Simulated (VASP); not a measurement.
# NaCeS2 (P4/mmm) in VASP: single point with LDA+U

Aim: the single point of NaCeS2 with LDA+U.

Everything below comes from runs of VASP 6.6.1. Logs are shortened: lines on timing, memory, paths and dates and some standing lists are left out, and cuts for length are marked.

### Step 1. The cell of the first run

Symmetry: P4/mmm, No. 123, tetragonal system. Conventional cell: a = 4.085 Å, b = 4.085 Å, c = 5.597 Å, α = 90.00°, β = 90.00°, γ = 90.00°. Ce (site symmetry 4/mmm) has 6 S at 2.80 to 2.89 Å within 3.7 Å. Na (site symmetry 4/mmm) has 6 S at 2.80 to 2.89 Å within 3.7 Å. Within 3.7 Å of S (site symmetry 4/mmm) lie 2 Na at 2.80 Å and 4 Ce at 2.89 Å. Within 3.7 Å of S (site symmetry 4/mmm) lie 2 Ce at 2.80 Å and 4 Na at 2.89 Å.

### Step 2. Single point, LDA+U, collinear spin, ferromagnetic start

Contents of INCAR:

```
SYSTEM = NaCeS2
ALGO = Normal
EDIFF = 1E-6
ENCUT = 500
GGA = CA
GGA_COMPAT = .FALSE.
ISIF = 2
ISMEAR = 0
ISPIN = 2
LASPH = .TRUE.
LCHARG = .FALSE.
LDAU = .TRUE.
LDAUJ = 0 0 0
LDAUL = 3 -1 -1
LDAUPRINT = 1
LDAUTYPE = 2
LDAUU = 1 0 0
LMAXMIX = 6
LORBIT = 11
LREAL = .FALSE.
LWAVE = .FALSE.
MAGMOM = 0.92 0 -0.01 -0.03
NBANDS = 28
NELM = 200
PREC = Accurate
SIGMA = 0.05
```

Contents of KPOINTS:

```
k-points
0
G
  5 5 4
  0 0 0
```

Contents of POSCAR:

```
NaCeS2
1.0
    4.0853303100      0.0000000000      0.0000000000
    0.0000000000      4.0853303100      0.0000000000
    0.0000000000      0.0000000000      5.5965564300
Ce Na S
1 1 2
Direct
    0.5000000000      0.5000000000      0.5000000000
    0.0000000000      0.0000000000      0.0000000000
    0.0000000000      0.0000000000      0.5000000000
    0.5000000000      0.5000000000      0.0000000000
```

Potentials or basis: VASP PAW LDA potentials, release 64 (Ce, Na_pv, S).

Launch:

```console
$ cat potpaw_LDA.64/Ce/POTCAR potpaw_LDA.64/Na_pv/POTCAR potpaw_LDA.64/S/POTCAR > POTCAR
$ mpirun -np 1 vasp_std > vasp.out
```

OUTCAR:

```text
SYSTEM = NaCeS2
   EDIFF = 1E-6
   ENCUT = 500
   GGA = CA
   ISIF = 2
   ISMEAR = 0
   ISPIN = 2
   LASPH = .TRUE.
   LORBIT = 11
   LREAL = .FALSE.
   NELM = 200
   PREC = Accurate

 ion  position               nearest neighbor table
   1  0.500  0.500  0.500-   4 2.80   4 2.80   3 2.89   3 2.89   3 2.89   3 2.89
   2  0.000  0.000  0.000-
   3  0.000  0.000  0.500-   1 2.89   1 2.89   1 2.89   1 2.89
   4  0.500  0.500  0.000-   1 2.80   1 2.80

  LATTYP: Found a simple tetragonal cell.
 ALAT       =     4.0853303100
 C/A-ratio  =     1.3699152835

  Lattice vectors:

 A1 = (   4.0853303100,   0.0000000000,   0.0000000000)
 A2 = (   0.0000000000,   4.0853303100,   0.0000000000)
 A3 = (   0.0000000000,   0.0000000000,   5.5965564300)

Analysis of symmetry for initial positions (statically):
=====================================================================
 Subroutine PRICEL returns:
 Original cell was already a primitive cell.

 Routine SETGRP: Setting up the symmetry group for a
 simple tetragonal supercell.

 Subroutine GETGRP returns: Found 16 space group operations
 (whereof 16 operations were pure point group operations)
 out of a pool of 16 trial point group operations.

The static configuration has the point symmetry D_4h.

Analysis of symmetry for dynamics (positions and initial velocities):
=====================================================================
 Subroutine PRICEL returns:
 Original cell was already a primitive cell.

 Routine SETGRP: Setting up the symmetry group for a
 simple tetragonal supercell.

 Subroutine GETGRP returns: Found 16 space group operations
 (whereof 16 operations were pure point group operations)
 out of a pool of 16 trial point group operations.

The dynamic configuration has the point symmetry D_4h.

Analysis of structural, dynamic, and magnetic symmetry:
=====================================================================
 Subroutine PRICEL returns:
 Original cell was already a primitive cell.

 Routine SETGRP: Setting up the symmetry group for a
 simple tetragonal supercell.

 Subroutine GETGRP returns: Found 16 space group operations
 (whereof 16 operations were pure point group operations)
 out of a pool of 16 trial point group operations.

The overall configuration has the point symmetry D_4h.

 Subroutine INISYM returns: Found 16 space group operations
 (whereof 16 operations are pure point group operations),
 and found     1 'primitive' translations

----------------------------------------------------------------------------------------

                                     Primitive cell

  volume of cell :      93.4061

  direct lattice vectors                    reciprocal lattice vectors
     4.085330310  0.000000000  0.000000000     0.244778249  0.000000000  0.000000000
     0.000000000  4.085330310  0.000000000     0.000000000  0.244778249  0.000000000
     0.000000000  0.000000000  5.596556430     0.000000000  0.000000000  0.178681304

  length of vectors
     4.085330310  4.085330310  5.596556430     0.244778249  0.244778249  0.178681304

  position of ions in fractional coordinates (direct lattice)
     0.500000000  0.500000000  0.500000000
     0.000000000  0.000000000  0.000000000
     0.000000000  0.000000000  0.500000000
     0.500000000  0.500000000  0.000000000

  ion indices of the primitive-cell ions
   primitive index   ion index
                 1           1
                 2           2
                 3           3
[... 82 lines left out ...]
   EFERMI_NEDOS =   21; number of points for ismear=-14 and -15
   IALGO  =     38    algorithm
   IMIX   =      4    mixing-type and parameters
     AMIX     =   0.40;   BMIX     =  1.00
     AMIX_MAG =   1.60;   BMIX_MAG =  1.00
  volume/ion in A,a.u.               =      23.35       157.58
  Fermi-wavevector in a.u.,A,eV,Ry     =   1.133453  2.141916 17.479629  1.284716
  Thomas-Fermi vector in A             =   2.270156
   LORBIT       =     11    0 simple, 1 ext, 2 COOP (PROOUT), +10 PAW based schemes
 LDA+U is selected, type is set to LDAUTYPE =  2
   angular momentum for each species LDAUL =     3   -1   -1
   U (eV)           for each species LDAUU =   1.0  0.0  0.0
   J (eV)           for each species LDAUJ =   0.0  0.0  0.0
   GGA     = CA    functional components
   LHFCALC =     F    Hartree Fock is set to
   AEXX    =    0.0000 exact exchange contribution
   IVDW    =     0    specifies the selected vdW correction
   LEPSILON=     F    determine dielectric tensor
   LRPA    =     F    only Hartree local field effects (RPA)
 spin polarized calculation
 Gauss-broadening in eV      SIGMA  =   0.05
  energy-cutoff  :      500.00
  volume of cell :       93.41
 maximum number of plane-waves:      2421
 NGX is ok and might be reduce to    30
   NGX = 15   NGY = 15   NGZ = 21

 number of electron      30.9999987 magnetization       0.0342025

atom =   1  type =  1  l = 3

 onsite density matrix

spin component  1

  0.0454 -0.0000 -0.0106 -0.0000 -0.0000  0.0000  0.0000
 -0.0000  0.0130  0.0000  0.0000  0.0000 -0.0000 -0.0000
 -0.0106  0.0000  0.1740  0.0000  0.0000  0.0000 -0.0000
 -0.0000  0.0000  0.0000  0.0630  0.0000  0.0000 -0.0000
 -0.0000  0.0000  0.0000  0.0000  0.1740  0.0000  0.0106
  0.0000 -0.0000  0.0000  0.0000  0.0000  0.0018  0.0000
  0.0000 -0.0000 -0.0000 -0.0000  0.0106  0.0000  0.0454

spin component  2

  0.1804 -0.0000  0.0382 -0.0000  0.0000  0.0000  0.0000
 -0.0000  0.0118  0.0000 -0.0000  0.0000 -0.0000 -0.0000
  0.0382  0.0000  0.0470  0.0000 -0.0000  0.0000  0.0000
 -0.0000 -0.0000  0.0000  0.0617  0.0000  0.0000 -0.0000
  0.0000  0.0000 -0.0000  0.0000  0.0470 -0.0000 -0.0382
  0.0000 -0.0000  0.0000  0.0000 -0.0000  0.0008  0.0000
  0.0000 -0.0000  0.0000 -0.0000 -0.0382  0.0000  0.1804

 occupancies and eigenvectors

  o =  0.0008  v =  0.0000  0.0000  0.0000  0.0000  0.0000  0.0000  0.0000  0.0000  0.0000 -0.0000 -0.0000  0.0000  1.0000 -0.0000      0.0000  0.0000  0.0000  0.0000  0.0000  0.0000  0.0000  0.0000  0.0000  0.0000  0.0000  0.0000  0.0000  0.0000
  o =  0.0018  v = -0.0000  0.0000 -0.0000 -0.0000  0.0000  1.0000 -0.0000  0.0000  0.0000  0.0000  0.0000  0.0000  0.0000  0.0000      0.0000  0.0000  0.0000  0.0000  0.0000  0.0000  0.0000  0.0000  0.0000  0.0000  0.0000  0.0000  0.0000  0.0000
  o =  0.0118  v =  0.0000  0.0000  0.0000  0.0000  0.0000  0.0000  0.0000 -0.0000 -1.0000  0.0000 -0.0000  0.0000  0.0000  0.0000      0.0000  0.0000  0.0000  0.0000  0.0000  0.0000  0.0000  0.0000  0.0000  0.0000  0.0000  0.0000  0.0000  0.0000
  o =  0.0130  v = -0.0000 -1.0000  0.0000  0.0000  0.0000  0.0000 -0.0000  0.0000  0.0000  0.0000  0.0000  0.0000  0.0000  0.0000      0.0000  0.0000  0.0000  0.0000  0.0000  0.0000  0.0000  0.0000  0.0000  0.0000  0.0000  0.0000  0.0000  0.0000
  o =  0.0369  v =  0.0000  0.0000  0.0000  0.0000  0.0000  0.0000  0.0000 -0.0000  0.0000  0.0000 -0.0000  0.9664 -0.0000  0.2571      0.0000  0.0000  0.0000  0.0000  0.0000  0.0000  0.0000  0.0000  0.0000  0.0000  0.0000  0.0000  0.0000  0.0000
  o =  0.0369  v =  0.0000  0.0000  0.0000  0.0000  0.0000  0.0000  0.0000 -0.2571  0.0000  0.9664 -0.0000 -0.0000  0.0000 -0.0000      0.0000  0.0000  0.0000  0.0000  0.0000  0.0000  0.0000  0.0000  0.0000  0.0000  0.0000  0.0000  0.0000  0.0000
  o =  0.0445  v =  0.9966 -0.0000  0.0819  0.0000  0.0001  0.0000 -0.0008  0.0000  0.0000  0.0000  0.0000  0.0000  0.0000  0.0000      0.0000  0.0000  0.0000  0.0000  0.0000  0.0000  0.0000  0.0000  0.0000  0.0000  0.0000  0.0000  0.0000  0.0000
  o =  0.0445  v =  0.0008 -0.0000  0.0001  0.0000 -0.0819  0.0000  0.9966  0.0000  0.0000  0.0000  0.0000  0.0000  0.0000  0.0000      0.0000  0.0000  0.0000  0.0000  0.0000  0.0000  0.0000  0.0000  0.0000  0.0000  0.0000  0.0000  0.0000  0.0000
  o =  0.0617  v =  0.0000  0.0000  0.0000  0.0000  0.0000  0.0000  0.0000  0.0000 -0.0000 -0.0000 -1.0000 -0.0000 -0.0000  0.0000      0.0000  0.0000  0.0000  0.0000  0.0000  0.0000  0.0000  0.0000  0.0000  0.0000  0.0000  0.0000  0.0000  0.0000
  o =  0.0630  v = -0.0000  0.0000 -0.0000  1.0000 -0.0000  0.0000 -0.0000  0.0000  0.0000  0.0000  0.0000  0.0000  0.0000  0.0000      0.0000  0.0000  0.0000  0.0000  0.0000  0.0000  0.0000  0.0000  0.0000  0.0000  0.0000  0.0000  0.0000  0.0000
  o =  0.1748  v = -0.0000  0.0000  0.0000 -0.0000 -0.9966  0.0000 -0.0819  0.0000  0.0000  0.0000  0.0000  0.0000  0.0000  0.0000      0.0000  0.0000  0.0000  0.0000  0.0000  0.0000  0.0000  0.0000  0.0000  0.0000  0.0000  0.0000  0.0000  0.0000
  o =  0.1748  v =  0.0819 -0.0000 -0.9966 -0.0000 -0.0000 -0.0000 -0.0000  0.0000  0.0000  0.0000  0.0000  0.0000  0.0000  0.0000      0.0000  0.0000  0.0000  0.0000  0.0000  0.0000  0.0000  0.0000  0.0000  0.0000  0.0000  0.0000  0.0000  0.0000
  o =  0.1906  v =  0.0000  0.0000  0.0000  0.0000  0.0000  0.0000  0.0000  0.9664  0.0000  0.2571 -0.0000  0.0000  0.0000  0.0000      0.0000  0.0000  0.0000  0.0000  0.0000  0.0000  0.0000  0.0000  0.0000  0.0000  0.0000  0.0000  0.0000  0.0000
  o =  0.1906  v =  0.0000  0.0000  0.0000  0.0000  0.0000  0.0000  0.0000  0.0000  0.0000  0.0000 -0.0000  0.2571 -0.0000 -0.9664      0.0000  0.0000  0.0000  0.0000  0.0000  0.0000  0.0000  0.0000  0.0000  0.0000  0.0000  0.0000  0.0000  0.0000

 number of electron      30.9999987 magnetization      -0.0535808

 Free energy of the ion-electron system (eV)
  ---------------------------------------------------
  ext. energy  EPLUGINS =         0.00000000
  ---------------------------------------------------
  free energy    TOTEN  =       -23.73782838 eV

  energy without entropy =      -23.72340788  energy(sigma->0) =      -23.73061813

 E-fermi :   4.7956     XC(G=0):  -9.7530

 val. band max:        4.7928698485   @ k =   0.4000   0.4000   0.5000
 cond. band min:       4.8015978915   @ k =   0.4000   0.0000   0.5000
 fundamental gap:      0.0087280430
 Fermi energy:         4.7955820318

 spin component 1

 k-point     1 :       0.0000    0.0000    0.0000
  band No.  band energies     occupation
      1     -30.0700      1.00000
      2     -18.6008      1.00000
      3     -18.5630      1.00000
      4     -18.5630      1.00000
      5     -13.1188      1.00000
      6     -12.7502      1.00000
[... 529 lines left out ...]
     26       9.1338      0.00000
     27      10.0112      0.00000
 Fermi energy:         4.7955820318

 spin component 2

 k-point     1 :       0.0000    0.0000    0.0000
  band No.  band energies     occupation
      1     -30.0804      1.00000
      2     -18.6005      1.00000
      3     -18.5630      1.00000
      4     -18.5630      1.00000
      5     -13.0285      1.00000
      6     -12.8142      1.00000
[... 529 lines left out ...]
     26       9.0519      0.00000
     27      10.0096      0.00000
 [bands above 27 left out]

------------------------ aborting loop because EDIFF is reached ----------------------------------------

  FORCE on cell =-STRESS in cart. coord.  units (eV):
  Direction    XX          YY          ZZ          XY          YZ          ZX
  --------------------------------------------------------------------------------------
  -------------------------------------------------------------------------------------
  Total       -2.8514417     -2.8514417     -2.9721913      0.0000000     -0.0000000     -0.0000000
  in kB      -48.9102450    -48.9102450    -50.9814409      0.0000000     -0.0000000     -0.0000000
  external PRESSURE =     -49.6006436 kB  Pullay stress =       0.0000000 kB

 VOLUME and BASIS-vectors are now :
 -----------------------------------------------------------------------------
  energy-cutoff  :      500.00
  volume of cell :       93.41
      direct lattice vectors                 reciprocal lattice vectors
     4.085330310  0.000000000  0.000000000     0.244778249  0.000000000  0.000000000
     0.000000000  4.085330310  0.000000000     0.000000000  0.244778249  0.000000000
     0.000000000  0.000000000  5.596556430     0.000000000  0.000000000  0.178681304

 POSITION                                       TOTAL-FORCE (eV/Angst)
 -----------------------------------------------------------------------------------
      2.04267      2.04267      2.79828         0.000000      0.000000      0.000000
      0.00000      0.00000      0.00000         0.000000      0.000000      0.000000
      0.00000      0.00000      2.79828         0.000000      0.000000      0.000000
      2.04267      2.04267      0.00000         0.000000      0.000000      0.000000
 -----------------------------------------------------------------------------------
    total drift:                                0.000000      0.000000     -0.000000

  FREE ENERGIE OF THE ION-ELECTRON SYSTEM (eV)
  ---------------------------------------------------
  free  energy   TOTEN  =       -23.7378283826 eV

  energy  without entropy=      -23.7234078779  energy(sigma->0) =      -23.73061813

 total charge

# of ion       s       p       d       f       tot
--------------------------------------------------
    1        2.029   5.725   0.745   1.039   9.538
    2        0.058   5.990   0.000   0.000   6.048
    3        1.324   2.419   0.000   0.000   3.742
    4        1.328   2.409   0.000   0.000   3.736
--------------------------------------------------
tot          4.737  16.542   0.745   1.039  23.064

 magnetization (x)

# of ion       s       p       d       f       tot
--------------------------------------------------
    1        0.000  -0.000  -0.011  -0.017  -0.028
    2       -0.000   0.000   0.000   0.000   0.000
    3        0.000   0.002   0.000   0.000   0.002
    4       -0.000  -0.005   0.000   0.000  -0.005
--------------------------------------------------
tot          0.000  -0.003  -0.011  -0.017  -0.031
```

It took 11 min on 1 thread of Intel Xeon 8481C, shared host; peak memory 0.23 GiB.

What came out:

```
Free energy                                           : -23.7378 eV
Pressure                                              : -5.0 GPa
Net moment                                            : -0.05 μB per cell
Site moments                                          : Ce -0.03; Na +0.00; S +0.00, -0.01 μB
Valence electrons inside the program's atomic spheres : Ce 9.54; Na 6.05; S 3.74
```

Stress tensor (GPa, compression positive):
```
-4.89  0.00  0.00
 0.00 -4.89  0.00
 0.00  0.00 -5.10
```

Eigenvalues of the final occupation matrices:
| site | spin | trace | eigenvalues |
| --- | --- | --- | --- |
| site 1 f | 1 | 0.52 | 0.00 0.01 0.04 0.04 0.06 0.17 0.17 |
| site 1 f | 2 | 0.53 | 0.00 0.01 0.04 0.04 0.06 0.19 0.19 |

Caveat: the magnetic or orbital state may not be the lowest; the cell stands under tension; the moments typed at the start vanished in this run; spin-orbit coupling is left out, which moves the levels of the heavy elements.
